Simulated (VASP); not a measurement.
**Bi2SO2: input slips in a band-gap run and what they do**

Aim: see how common mistakes in a band-structure run show up, on Bi2SO2. The starting structure is a computed structure from the Materials Project. The atoms were first relaxed with LDA in that cell, in a run that isn't shown, and the relaxed structure is the one below.

Program: VASP 6.6.1. Level of theory: Kohn-Sham DFT with plane waves and PAW; LDA. Results are calculated unless marked as measured.

## 1. The starting structure

Symmetry: Pnnm, No. 58, orthorhombic system. Conventional cell: a = 3.877 Å, b = 11.964 Å, c = 3.843 Å, α = 90.00°, β = 90.00°, γ = 90.00°. Nearest to Bi lie 4 O at 2.24 to 2.38 Å and 2 S at 3.05 Å. Nearest to S lie 4 Bi at 3.05 Å. O has 4 Bi at 2.24 to 2.38 Å nearest. Farther neighbours and most contacts between anions are not listed.

## 2. Reference bands

Input file INCAR:

```
SYSTEM = Bi2SO2
PREC = Accurate
ENCUT = 460
EDIFF = 1E-06
NELM = 100
ISMEAR = 0
SIGMA = 0.03
LREAL = .FALSE.
ALGO = Normal
GGA = CA
NBANDS = 73
LORBIT = 11
LWAVE = .FALSE.
LCHARG = .FALSE.
KPAR = 8
NCORE = 2
LASPH = .TRUE.
```

Input file POSCAR:

```
Bi2SO2
1.0
    3.8772959500      0.0000000000      0.0000000000
    0.0000000000     11.9636884400      0.0000000000
    0.0000000000      0.0000000000      3.8426028900
Bi S O
4 2 4
Direct
    0.0808930746      0.3560691186      0.0000000000
    0.9191069254      0.6439308814      0.0000000000
    0.5808930746      0.1439308814      0.5000000000
    0.4191069254      0.8560691186      0.5000000000
    0.5000000000      0.5000000000      0.5000000000
    0.0000000000      0.0000000000      0.0000000000
    0.0590215159      0.2491246133      0.5000000000
    0.9409784841      0.7508753867      0.5000000000
    0.5590215159      0.2508753867      0.0000000000
    0.4409784841      0.7491246133      0.0000000000
```

Input file KPOINTS:

```
Automatic mesh
0
Gamma
6 2 6
0 0 0
```

Input file KPOINTS_OPT:

```
Line mode
8
Line-mode
Reciprocal
  0.00000000   0.00000000   0.00000000 GAMMA
  0.00000000   0.00000000   0.50000000 X

  0.00000000   0.00000000   0.50000000 X
  0.50000000   0.00000000   0.50000000 S

  0.50000000   0.00000000   0.50000000 S
  0.50000000   0.00000000   0.00000000 Y

  0.50000000   0.00000000   0.00000000 Y
  0.00000000   0.00000000   0.00000000 GAMMA

  0.00000000   0.00000000   0.00000000 GAMMA
  0.00000000   0.50000000   0.00000000 Z

  0.00000000   0.50000000   0.00000000 Z
  0.00000000   0.50000000   0.50000000 U

  0.00000000   0.50000000   0.50000000 U
  0.50000000   0.50000000   0.50000000 R

  0.50000000   0.50000000   0.50000000 R
  0.50000000   0.50000000   0.00000000 T

  0.50000000   0.50000000   0.00000000 T
  0.00000000   0.50000000   0.00000000 Z

  0.50000000   0.00000000   0.00000000 Y
  0.50000000   0.50000000   0.00000000 T

  0.00000000   0.50000000   0.50000000 U
  0.00000000   0.00000000   0.50000000 X

  0.50000000   0.00000000   0.50000000 S
  0.50000000   0.50000000   0.50000000 R
```

The projector-augmented-wave data sets are Bi_d, S and O (LDA family, release 64).

Command:

```
> mpirun -np 16 vasp_std
```

Output:

```text
[banner, memory and clock lines left out]
running   16 mpi-ranks, on    1 nodes
 distrk:  each k-point on    2 cores,    8 groups
 distr:  one band on    2 cores,    1 groups

 POSCAR found type information on POSCAR BiS O
 POSCAR found :  3 types and      10 ions
 LDA part: xc-table for (Slater(with rela. corr.)+CA(PZ))
 , standard interpolation
 POSCAR, INCAR and KPOINTS ok, starting setup
 FFT: planning ... GRIDC
 FFT: planning ... GRID_SOFT
 FFT: planning ... GRID
 WAVECAR not read
 entering main loop
       N       E                     dE             d eps       ncg     rms          rms(c)
DAV:   1     0.117908036956E+04    0.11791E+04   -0.41262E+04  4728   0.146E+03
DAV:   2     0.137591780695E+03   -0.10415E+04   -0.96600E+03  4816   0.447E+02
DAV:   3    -0.562700834541E+02   -0.19386E+03   -0.18280E+03  5342   0.189E+02
DAV:   4    -0.687471432285E+02   -0.12477E+02   -0.12315E+02  5472   0.496E+01
DAV:   5    -0.692150400296E+02   -0.46790E+00   -0.46757E+00  6016   0.975E+00    0.169E+01
DAV:   6    -0.609994072523E+02    0.82156E+01   -0.20399E+01  6702   0.378E+01    0.723E+00
DAV:   7    -0.607564348763E+02    0.24297E+00   -0.48480E+00  5351   0.876E+00    0.418E+00
DAV:   8    -0.606986240422E+02    0.57811E-01   -0.71588E-01  5431   0.303E+00    0.221E+00
DAV:   9    -0.606721030499E+02    0.26521E-01   -0.42295E-02  6160   0.134E+00    0.290E-01
DAV:  10    -0.606707480358E+02    0.13550E-02   -0.10400E-02  5735   0.602E-01    0.129E-01
DAV:  11    -0.606708606871E+02   -0.11265E-03   -0.14632E-03  6632   0.143E-01    0.508E-02
DAV:  12    -0.606708620110E+02   -0.13240E-05   -0.88220E-05  5727   0.522E-02    0.149E-02
DAV:  13    -0.606708620590E+02   -0.47945E-07   -0.12463E-05  5848   0.156E-02    0.124E-02
DAV:  14    -0.606708620454E+02    0.13601E-07   -0.11022E-06  3343   0.448E-03
   1 F= -.60670862E+02 E0= -.60670862E+02  d E =-.177565E-31
 Start KPOINTS_OPT (optional k-point list driver)
k-point batch [1-32\96]
       N       E                     dE             ncg
DAV:   1     0.183878386852E+05   -0.43826E+05     4704
DAV:   2    -0.142089104601E+05   -0.32597E+05     4744
DAV:   3    -0.201926784925E+05   -0.59838E+04     5408
DAV:   4    -0.205847976443E+05   -0.39212E+03     5496
DAV:   5    -0.205988811460E+05   -0.14084E+02     5911
DAV:   6    -0.205994298580E+05   -0.54871E+00     6520
DAV:   7    -0.205994427487E+05   -0.12891E-01     6456
DAV:   8    -0.205994430148E+05   -0.26607E-03     6672
DAV:   9    -0.205994430191E+05   -0.42801E-05     4184
DAV:  10    -0.205994430196E+05   -0.56499E-06     3296
[...]
k-point batch [65-96\96]
       N       E                     dE             ncg
DAV:   1     0.182023734654E+05   -0.55575E+05     4680
DAV:   2    -0.142458700700E+05   -0.32448E+05     4744
DAV:   3    -0.202277651201E+05   -0.59819E+04     5383
DAV:   4    -0.206196109123E+05   -0.39185E+03     5456
DAV:   5    -0.206337692758E+05   -0.14158E+02     5880
DAV:   6    -0.206343266256E+05   -0.55735E+00     6582
DAV:   7    -0.206343412312E+05   -0.14606E-01     6480
DAV:   8    -0.206343414638E+05   -0.23260E-03     6672
DAV:   9    -0.206343414687E+05   -0.48173E-05     4208
DAV:  10    -0.206343414693E+05   -0.60440E-06     3320
```

Wall time 2.4 min (16 MPI ranks of AMD EPYC 7R43, shared host); peak memory 5.5 GiB.

Lines that name or quote the potential files are left out of all logs, and their timing lines are given in words.

Parts of OUTCAR (step 2):

```text
ion  position               nearest neighbor table
   1  0.081  0.356  0.000-   9 2.24   7 2.31   7 2.31   9 2.38   5 3.05   5 3.05   2 3.50   3 3.73
                             3 3.73   3 3.73   3 3.73
   2  0.919  0.644  0.000-  10 2.24   8 2.31   8 2.31  10 2.38   5 3.05   5 3.05   1 3.50   4 3.73
                             4 3.73   4 3.73   4 3.73
   3  0.581  0.144  0.500-   7 2.24   9 2.31   9 2.31   7 2.38   6 3.05   6 3.05   4 3.50   1 3.73
                             1 3.73   1 3.73   1 3.73
   4  0.419  0.856  0.500-   8 2.24  10 2.31  10 2.31   8 2.38   6 3.05   6 3.05   3 3.50   2 3.73
                             2 3.73   2 3.73   2 3.73
   5  0.500  0.500  0.500-   1 3.05   2 3.05   1 3.05   2 3.05
   6  0.000  0.000  0.000-   3 3.05   4 3.05   3 3.05   4 3.05
   7  0.059  0.249  0.500-   3 2.24   1 2.31   1 2.31   3 2.38
   8  0.941  0.751  0.500-   4 2.24   2 2.31   2 2.31   4 2.38
   9  0.559  0.251  0.000-   1 2.24   3 2.31   3 2.31   1 2.38
  10  0.441  0.749  0.000-   2 2.24   4 2.31   4 2.31   2 2.38

  LATTYP: Found a simple orthorhombic cell.
 ALAT       =     3.8426028900
 B/A-ratio  =     1.0090285312
 C/A-ratio  =     3.1134334675

 Subroutine GETGRP returns: Found  8 space group operations
 (whereof  4 operations were pure point group operations)

The static configuration has the point symmetry C_2h.
 The point group associated with its full space group is D_2h.

 Found     32 irreducible k-points:

   k-points           NKPTS =     32   k-points in BZ     NKDIM =     32   number of bands    NBANDS=     73

   dimension x,y,z NGX =    28 NGY =   84 NGZ =   28
   dimension x,y,z NGXF=    56 NGYF=  168 NGZF=   56

   ENCUT  =  460.0 eV  33.81 Ry    5.81 a.u.   6.78 20.92  6.72*2*pi/ulx,y,z

   NELECT =      96.0000    total number of electrons

 k-points in reciprocal lattice and weights: Automatic mesh
   0.00000000  0.00000000  0.00000000       0.014
   0.16666667  0.00000000  0.00000000       0.028
   0.33333333  0.00000000  0.00000000       0.028
   0.50000000  0.00000000  0.00000000       0.014
   0.00000000  0.50000000  0.00000000       0.014
   0.16666667  0.50000000  0.00000000       0.028
   0.33333333  0.50000000  0.00000000       0.028
   0.50000000  0.50000000  0.00000000       0.014
   0.00000000  0.00000000  0.16666667       0.028
[...]
0.33333333  0.50000000  0.50000000       0.028
   0.50000000  0.50000000  0.50000000       0.014

 average (electrostatic) potential at core
       1-104.1917       2-104.1917       3-104.1917       4-104.1917       5 -83.8410
       6 -83.8410       7 -69.4548       8 -69.4548       9 -69.4548      10 -69.4548

 E-fermi :   6.6711

 k-point     1 :       0.0000    0.0000    0.0000
  band No.  band energies     occupation
    ...
     44       5.4832      2.00000
     45       5.5022      2.00000
     46       5.8383      2.00000
     47       6.0148      2.00000
     48       6.0923      2.00000
     49       7.1875      0.00000
     50       7.8109      0.00000
     51       9.6496      0.00000
     52       9.7362      0.00000
     53      10.0718      0.00000
    ...

 k-point     2 :       0.1667    0.0000    0.0000
  band No.  band energies     occupation
    ...
     44       5.6098      2.00000
     45       5.7315      2.00000
     46       5.9254      2.00000
     47       5.9317      2.00000
     48       5.9615      2.00000
     49       8.3208      0.00000
     50       8.6043      0.00000
     51       9.6170      0.00000
     52       9.9626      0.00000
     53      10.3123      0.00000
    ...

 k-point     3 :       0.3333    0.0000    0.0000
  band No.  band energies     occupation
    ...
     44       5.6740      2.00000
     45       5.9647      2.00000
     46       6.1076      2.00000
     47       6.1421      2.00000
     48       6.2734      2.00000
     49       9.4635      0.00000
     50       9.5080      0.00000
     51       9.8327      0.00000
     52      10.2541      0.00000
     53      10.3727      0.00000
    ...

  Total       -4.4496160     -4.1323767     -4.4905543      0.0000000      0.0000000      0.0000000
  in kB      -39.9957241    -37.1441933    -40.3637014      0.0000000      0.0000000      0.0000000
  external PRESSURE =     -39.1678729 kB  Pullay stress =       0.0000000 kB

  energy-cutoff  :      460.00
  volume of cell :      178.25
      direct lattice vectors                 reciprocal lattice vectors
     3.877295950  0.000000000  0.000000000     0.257911703  0.000000000  0.000000000
     0.000000000 11.963688440  0.000000000     0.000000000  0.083586262  0.000000000
     0.000000000  0.000000000  3.842602890     0.000000000  0.000000000  0.260240266

 POSITION                                       TOTAL-FORCE (eV/Angst)
 -----------------------------------------------------------------------------------
      0.31365      4.25990      0.00000         0.015423      0.000247     -0.000000
      3.56365      7.70379      0.00000        -0.015423     -0.000247     -0.000000
      2.25229      1.72194      1.92130         0.015423     -0.000247     -0.000000
      1.62500     10.24174      1.92130        -0.015423      0.000247     -0.000000
      1.93865      5.98184      1.92130         0.000000     -0.000000     -0.000000
      0.00000      0.00000      0.00000         0.000000     -0.000000     -0.000000
      0.22884      2.98045      1.92130         0.004811      0.003137      0.000000
      3.64845      8.98324      1.92130        -0.004811     -0.003137      0.000000
      2.16749      3.00139      0.00000         0.004811     -0.003137     -0.000000
      1.70980      8.96229      0.00000        -0.004811      0.003137      0.000000
 -----------------------------------------------------------------------------------
    total drift:                               -0.000000      0.000000     -0.000000

  FREE ENERGIE OF THE ION-ELECTRON SYSTEM (eV)
  ---------------------------------------------------
  free  energy   TOTEN  =       -60.6708620454 eV

  energy  without entropy=      -60.6708620454  energy(sigma->0) =      -60.67086205

 total charge
# of ion       s       p       d       tot
------------------------------------------
    1        1.632   0.910  10.016  12.558
    2        1.632   0.910  10.016  12.558
    3        1.632   0.910  10.016  12.558
    4        1.632   0.910  10.016  12.558
    5        1.343   2.322   0.000   3.665
    6        1.343   2.322   0.000   3.665
    7        1.576   3.398   0.000   4.974
    8        1.576   3.398   0.000   4.974
    9        1.576   3.398   0.000   4.974
   10        1.576   3.398   0.000   4.974
--------------------------------------------------
tot         15.518  21.877  40.066  77.460

[... 3 further parts left out ...]
```

Spin-orbit coupling is off here; with elements this heavy it can split and shift levels by tenths of an eV, and by up to about 1 eV where a band edge is a 6p state. At this level the cell is under a tension of 3.9 GPa, so at these settings it is away from equilibrium.

The reference gap is 0.760 eV.

## 3. Bands with one electron missing

A slip made on purpose: one electron missing. Against step 2 the input has NELECT = 95 (also changed: NELM).

Edit INCAR of step 2 so:

```diff
@@ -4,3 +4,3 @@
 EDIFF = 1E-06
-NELM = 100
+NELM = 60
 ISMEAR = 0
@@ -17 +17,2 @@
 LASPH = .TRUE.
+NELECT = 95
```

POSCAR is that of step 2.

KPOINTS is that of step 2.

KPOINTS_OPT is that of step 2.

Command:

```
> mpirun -np 16 vasp_std
```

Output:

```text
[... set-up lines as in an earlier step ...]
 entering main loop
       N       E                     dE             d eps       ncg     rms          rms(c)
DAV:   1     0.115487853598E+04    0.11549E+04   -0.40628E+04  4728   0.143E+03
DAV:   2     0.127143906891E+03   -0.10277E+04   -0.95380E+03  4816   0.442E+02
DAV:   3    -0.619878412600E+02   -0.18913E+03   -0.17943E+03  5342   0.187E+02
DAV:   4    -0.740484340736E+02   -0.12061E+02   -0.11882E+02  5472   0.488E+01
DAV:   5    -0.745045800849E+02   -0.45615E+00   -0.45566E+00  6016   0.962E+00BRMIX: very serious problems
 the old and the new charge density differ
 old charge density:    96.00000 new   95.00000
BRMIX: very serious problems
 the old and the new charge density differ
 old charge density:    96.00000 new   95.00000
BRMIX: very serious problems
 the old and the new charge density differ
 old charge density:    96.00000 new   95.00000
BRMIX: very serious problems
 the old and the new charge density differ
 old charge density:    96.00000 new   95.00000
BRMIX: very serious problems
 the old and the new charge density differ
[...]
DAV:  13    -0.668960249321E+02    0.21490E-06   -0.20135E-05  6048   0.214E-02    0.453E-03
DAV:  14    -0.668960248858E+02    0.46299E-07   -0.17341E-06  3806   0.484E-03
   1 F= -.66896025E+02 E0= -.66892568E+02  d E =-.691454E-02
 Start KPOINTS_OPT (optional k-point list driver)
k-point batch [1-32\96]
       N       E                     dE             ncg
DAV:   1     0.173251837725E+05   -0.43886E+05     4704
DAV:   2    -0.146572692865E+05   -0.31982E+05     4744
DAV:   3    -0.204461694506E+05   -0.57889E+04     5408
DAV:   4    -0.208203630367E+05   -0.37419E+03     5496
[...]
DAV:   8    -0.208343674919E+05   -0.21765E-03     6680
DAV:   9    -0.208343674957E+05   -0.38051E-05     4112
DAV:  10    -0.208343674962E+05   -0.53568E-06     3408
[...]
k-point batch [65-96\96]
       N       E                     dE             ncg
DAV:   1     0.171376351565E+05   -0.55501E+05     4680
DAV:   2    -0.146939269149E+05   -0.31832E+05     4744
DAV:   3    -0.204894092533E+05   -0.57955E+04     5366
DAV:   4    -0.208629163498E+05   -0.37351E+03     5456
[...]
DAV:   8    -0.208769252596E+05   -0.20541E-03     6527
DAV:   9    -0.208769252643E+05   -0.47301E-05     4312
DAV:  10    -0.208769252649E+05   -0.59224E-06     3376
```

It took 2.4 min on 16 MPI ranks; peak memory 5.4 GiB.

Parts of OUTCAR (step 3):

```text
  Total      -18.9309340    -16.7173446    -18.6811484      0.0000000      0.0000000      0.0000000
  in kB     -170.1621925   -150.2651699   -167.9169753      0.0000000      0.0000000      0.0000000
  external PRESSURE =    -162.7814459 kB  Pullay stress =       0.0000000 kB

 POSITION                                       TOTAL-FORCE (eV/Angst)
 -----------------------------------------------------------------------------------
      0.31365      4.25990      0.00000        -0.027817     -0.398933      0.000000
      3.56365      7.70379      0.00000         0.027817      0.398933     -0.000000
      2.25229      1.72194      1.92130        -0.027817      0.398933      0.000000
      1.62500     10.24174      1.92130         0.027817     -0.398933      0.000000
      1.93865      5.98184      1.92130        -0.000000      0.000000      0.000000
      0.00000      0.00000      0.00000        -0.000000      0.000000      0.000000
      0.22884      2.98045      1.92130         0.050885     -0.000489      0.000000
      3.64845      8.98324      1.92130        -0.050885      0.000489      0.000000
      2.16749      3.00139      0.00000         0.050885      0.000489      0.000000
      1.70980      8.96229      0.00000        -0.050885     -0.000489      0.000000
 -----------------------------------------------------------------------------------
    total drift:                                0.000000     -0.000000     -0.000000

  FREE ENERGIE OF THE ION-ELECTRON SYSTEM (eV)
  ---------------------------------------------------
  free  energy   TOTEN  =       -66.8960248858 eV

  energy  without entropy=      -66.8891103495  energy(sigma->0) =      -66.89256762

[... 2 parts as in an earlier step ...]

[... 1 further part left out ...]
[key lines of the parts left out:]
E-fermi :   6.0698
```

With one electron missing there is no gap to read, since by its occupations the run counts as a metal (its levels may still leave one).

(Continued in part 2 of 2.)

[Lines on the potential files, build, host, timing and source positions are cut from VASP's logs without a mark.]

[Logs are printed without paths, hosts, clocks, repeated set-up lines and the standing remarks that a program may print on its own settings, such as how far it seeks lower states.]

[Hosts, paths, dates, database ids (printed as entryN), source tags and the programs' standing remarks are cut or masked in the printed files.]
